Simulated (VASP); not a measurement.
# KSr3 (Pm-3m) in VASP: notebook, part 2 of 2

VASP 6.6.1.

## Step 3: Single point, r2SCAN

This run uses another cell than the first one, of 59.98 Å³/atom.

POSCAR

```
KSr3
1.0
    6.2136664920      0.0000000000      0.0000000000
    0.0000000000      6.2136664920      0.0000000000
    0.0000000000      0.0000000000      6.2136664920
K Sr
1 3
Direct
    0.0000000000      0.0000000000      0.0000000000
    0.5000000000      0.0000000000      0.5000000000
    0.0000000000      0.5000000000      0.5000000000
    0.5000000000      0.5000000000      0.0000000000
```

INCAR.step1

```
PREC = Accurate ; ENCUT = 520
ISMEAR = 0 ; SIGMA = 0.1
LREAL = F ; LASPH = T
NELM = 100 ; NBANDS = 28
GGA = PE ; ALGO = Normal
EDIFF = 1E-4 ; LWAVE = T
LCHARG = F
```

INCAR.step2

```
PREC = Accurate ; ENCUT = 520
EDIFF = 1E-7 ; ISMEAR = 0
SIGMA = 0.1 ; LREAL = F
LASPH = T ; NELM = 100
ALGO = Normal ; ISIF = 2
LWAVE = F ; LCHARG = F
METAGGA = R2SCAN ; LMIXTAU = T
NBANDS = 28 ; ISTART = 1
```

KPOINTS

```
regular mesh
0
Gamma
  8 8 8
```

Potentials or basis: VASP PAW PBE potentials, release 64 (K_sv, Sr_sv).

On the command line:

```console
cat potpaw_PBE.64/K_sv/POTCAR potpaw_PBE.64/Sr_sv/POTCAR > POTCAR
cp INCAR.step1 INCAR
mpirun -np 1 vasp_std > vasp.out
cp INCAR.step2 INCAR
mpirun -np 1 vasp_std > vasp.out
```

OUTCAR:

```text
PREC = Accurate
   ENCUT = 520
   EDIFF = 1E-7
   ISMEAR = 0
   LREAL = F
   LASPH = T
   NELM = 100
   ISIF = 2
   METAGGA = R2SCAN
   ISTART = 1

 ion  position               nearest neighbor table
   1  0.000  0.000  0.000-   2 4.39   3 4.39   4 4.39   2 4.39   3 4.39   3 4.39   4 4.39   3 4.39
                             2 4.39   4 4.39   2 4.39   4 4.39
   2  0.500  0.000  0.500-   1 4.39   3 4.39   4 4.39   1 4.39   4 4.39   3 4.39   4 4.39   4 4.39
                             1 4.39   3 4.39   1 4.39   3 4.39
   3  0.000  0.500  0.500-   1 4.39   2 4.39   4 4.39   1 4.39   4 4.39   1 4.39   2 4.39   1 4.39
                             2 4.39   4 4.39   4 4.39   2 4.39
   4  0.500  0.500  0.000-   1 4.39   2 4.39   3 4.39   2 4.39   3 4.39   1 4.39   2 4.39   2 4.39
                             1 4.39   3 4.39   3 4.39   1 4.39

  LATTYP: Found a simple cubic cell.
 ALAT       =     6.2136664920

  Lattice vectors:

 A1 = (   6.2136664920,   0.0000000000,   0.0000000000)
 A2 = (   0.0000000000,   6.2136664920,   0.0000000000)
 A3 = (   0.0000000000,   0.0000000000,   6.2136664920)

Analysis of symmetry for initial positions (statically):
=====================================================================
 Subroutine PRICEL returns:
 Original cell was already a primitive cell.

 Routine SETGRP: Setting up the symmetry group for a
 simple cubic supercell.

 Subroutine GETGRP returns: Found 48 space group operations
 (whereof 48 operations were pure point group operations)
 out of a pool of 48 trial point group operations.

The static configuration has the point symmetry O_h .

Analysis of symmetry for dynamics (positions and initial velocities):
=====================================================================
 Subroutine PRICEL returns:
 Original cell was already a primitive cell.

 Routine SETGRP: Setting up the symmetry group for a
 simple cubic supercell.

 Subroutine GETGRP returns: Found 48 space group operations
 (whereof 48 operations were pure point group operations)
 out of a pool of 48 trial point group operations.

The dynamic configuration has the point symmetry O_h .

 Subroutine INISYM returns: Found 48 space group operations
 (whereof 48 operations are pure point group operations),
 and found     1 'primitive' translations

----------------------------------------------------------------------------------------

                                     Primitive cell

  volume of cell :     239.9075

  direct lattice vectors                    reciprocal lattice vectors
     6.213666492  0.000000000  0.000000000     0.160935577  0.000000000  0.000000000
     0.000000000  6.213666492  0.000000000     0.000000000  0.160935577  0.000000000
     0.000000000  0.000000000  6.213666492     0.000000000  0.000000000  0.160935577

  length of vectors
     6.213666492  6.213666492  6.213666492     0.160935577  0.160935577  0.160935577

  position of ions in fractional coordinates (direct lattice)
     0.000000000  0.000000000  0.000000000
     0.500000000  0.000000000  0.500000000
     0.000000000  0.500000000  0.500000000
     0.500000000  0.500000000  0.000000000
[... 28 lines left out ...]

 Subroutine IBZKPT returns following result:
 ===========================================

 Found     35 irreducible k-points:

 Following reciprocal coordinates:
            Coordinates               Weight
  0.000000  0.000000  0.000000      1.000000
  0.125000  0.000000  0.000000      6.000000
  0.250000  0.000000  0.000000      6.000000
  0.375000  0.000000  0.000000      6.000000
  0.500000  0.000000  0.000000      3.000000
  0.125000  0.125000  0.000000     12.000000
[... 16 lines left out ...]
  0.375000  0.375000  0.125000     24.000000
  0.500000  0.375000  0.125000     24.000000
 [... further k-points ...]
   k-points           NKPTS =     35   k-points in BZ     NKDIM =     35   number of bands    NBANDS=     28
   number of dos      NEDOS =    301   number of ions     NIONS =      4
   total plane-waves  NPLWV = 110592
   dimension x,y,z NGX =    48 NGY =   48 NGZ =   48
   dimension x,y,z NGXF=    96 NGYF=   96 NGZF=   96
   ions per type =               1   3
   NGX,Y,Z   is equivalent  to a cutoff of  12.84, 12.84, 12.84 a.u.
   NGXF,Y,Z  is equivalent  to a cutoff of  25.68, 25.68, 25.68 a.u.
 SYSTEM =  unknown system
   PREC   = accura    normal or accurate (medium, high low for compatibility)
   ISTART =      1    job   : 0-new  1-cont  2-samecut
   ICHARG =      0    charge: 1-file 2-atom 10-const
   ISPIN  =      1    spin polarized calculation?
   LNONCOLLINEAR =      F non collinear calculations
   LSORBIT =      F    spin-orbit coupling
   LASPH  =      T    aspherical Exc in radial PAW
   ENCUT  =  520.0 eV  38.22 Ry    6.18 a.u.  11.55 11.55 11.55*2*pi/ulx,y,z
   NELM   =    100;   NELMIN=  2; NELMDL=  0     # of ELM steps
   EDIFF  = 0.1E-06   stopping-criterion for ELM
   LREAL  =      F    real-space projection
   EDIFFG = 0.1E-05   stopping-criterion for IOM
   NSW    =      0    number of steps for IOM
   IBRION =     -1    ionic relax: 0-MD 1-quasi-New 2-CG
   NFREE  =      0    steps in history (QN), initial steepest desc. (CG)
   ISIF   =      2    stress and relaxation
   ISYM   =      2    0-nonsym 1-usesym 2-fastsym
   POTIM  = 0.5000    time-step for ionic-motion
   TEBEG  =    0.0;   TEEND  =   0.0 temperature during run
   PSTRESS=    0.0 pullay stress
   NELECT =      39.0000    total number of electrons
   NUPDOWN=      -1.0000    fix difference up-down
   EMIN   =  10.00;   EMAX   =-10.00  energy-range for DOS
   EFERMI =   0.00;   METHOD = LEGACY
   ISMEAR =     0;   SIGMA  =   0.10  broadening in eV -4-tet -1-fermi 0-gaus
   EFERMI_NEDOS =   21; number of points for ismear=-14 and -15
   IALGO  =     38    algorithm
   IMIX   =      4    mixing-type and parameters
     AMIX     =   0.40;   BMIX     =  1.00
     AMIX_MAG =   1.60;   BMIX_MAG =  1.00
  volume/ion in A,a.u.               =      59.98       404.74
  Fermi-wavevector in a.u.,A,eV,Ry     =   0.893474  1.688420 10.861466  0.798295
  Thomas-Fermi vector in A             =   2.015556
   LORBIT       =      0    0 simple, 1 ext, 2 COOP (PROOUT), +10 PAW based schemes
   METAGGA = R2SCAN    functional components
   LHFCALC =     F    Hartree Fock is set to
   AEXX    =    0.0000 exact exchange contribution
   IVDW    =     0    specifies the selected vdW correction
   LEPSILON=     F    determine dielectric tensor
   LRPA    =     F    only Hartree local field effects (RPA)
 non-spin polarized calculation
 Gauss-broadening in eV      SIGMA  =   0.10
  energy-cutoff  :      520.00
  volume of cell :      239.91
 maximum number of plane-waves:      6488
 NGX is ok and might be reduce to    48
   NGX = 23   NGY = 23   NGZ = 23

 number of electron      39.0000003 magnetization

 Free energy of the ion-electron system (eV)
  ---------------------------------------------------
  ext. energy  EPLUGINS =         0.00000000
  ---------------------------------------------------
  free energy    TOTEN  =       -50.88583112 eV

  energy without entropy =      -50.86344821  energy(sigma->0) =      -50.87463966

 E-fermi :   1.0551     XC(G=0):  -7.2813

 val. band max:        1.0525812435   @ k =   0.5000   0.2500   0.2500
 cond. band min:       1.0754960509   @ k =   0.5000   0.2500   0.2500
 fundamental gap:      0.0229148074
 Fermi energy:         1.0550574429

 k-point     1 :       0.0000    0.0000    0.0000
  band No.  band energies     occupation
      1     -37.3351      2.00000
      2     -37.3251      2.00000
      3     -37.3251      2.00000
      4     -31.7137      2.00000
      5     -18.7186      2.00000
      6     -18.7186      2.00000
[... 733 lines left out ...]
     27       3.2019      0.00000
     28       3.5254      0.00000

 [... further k-points ...]

------------------------ aborting loop because EDIFF is reached ----------------------------------------

  FORCE on cell =-STRESS in cart. coord.  units (eV):
  Direction    XX          YY          ZZ          XY          YZ          ZX
  --------------------------------------------------------------------------------------
  -------------------------------------------------------------------------------------
  Total        0.0112162      0.0112162      0.0112162     -0.0000000      0.0000000      0.0000000
  in kB        0.0749050      0.0749050      0.0749050     -0.0000000      0.0000000      0.0000000
  external PRESSURE =       0.0749050 kB  Pullay stress =       0.0000000 kB

 VOLUME and BASIS-vectors are now :
 -----------------------------------------------------------------------------
  energy-cutoff  :      520.00
  volume of cell :      239.91
      direct lattice vectors                 reciprocal lattice vectors
     6.213666492  0.000000000  0.000000000     0.160935577  0.000000000  0.000000000
     0.000000000  6.213666492  0.000000000     0.000000000  0.160935577  0.000000000
     0.000000000  0.000000000  6.213666492     0.000000000  0.000000000  0.160935577

 POSITION                                       TOTAL-FORCE (eV/Angst)
 -----------------------------------------------------------------------------------
      0.00000      0.00000      0.00000         0.000000      0.000000      0.000000
      3.10683      0.00000      3.10683         0.000000      0.000000      0.000000
      0.00000      3.10683      3.10683         0.000000      0.000000      0.000000
      3.10683      3.10683      0.00000         0.000000      0.000000      0.000000
 -----------------------------------------------------------------------------------
    total drift:                                0.000000     -0.000000     -0.000000

  FREE ENERGIE OF THE ION-ELECTRON SYSTEM (eV)
  ---------------------------------------------------
  free  energy   TOTEN  =       -50.8858311189 eV

  energy  without entropy=      -50.8634482088  energy(sigma->0) =      -50.87463966
```

Run time: 6.4 min. Hardware: 1 thread of Intel Xeon 6975P-C (Granite Rapids), shared host; peak memory 0.49 GiB.

Results:

| Item | Value |
| --- | --- |
| Free energy | -50.8858 eV |
| Pressure | 0.0 GPa |
| Band gap on the k mesh | zero (an odd number of electrons rules out a gap without spin polarisation) |

Caveat: the PAW data sets were made with another functional, which shifts forces and pressure a little.
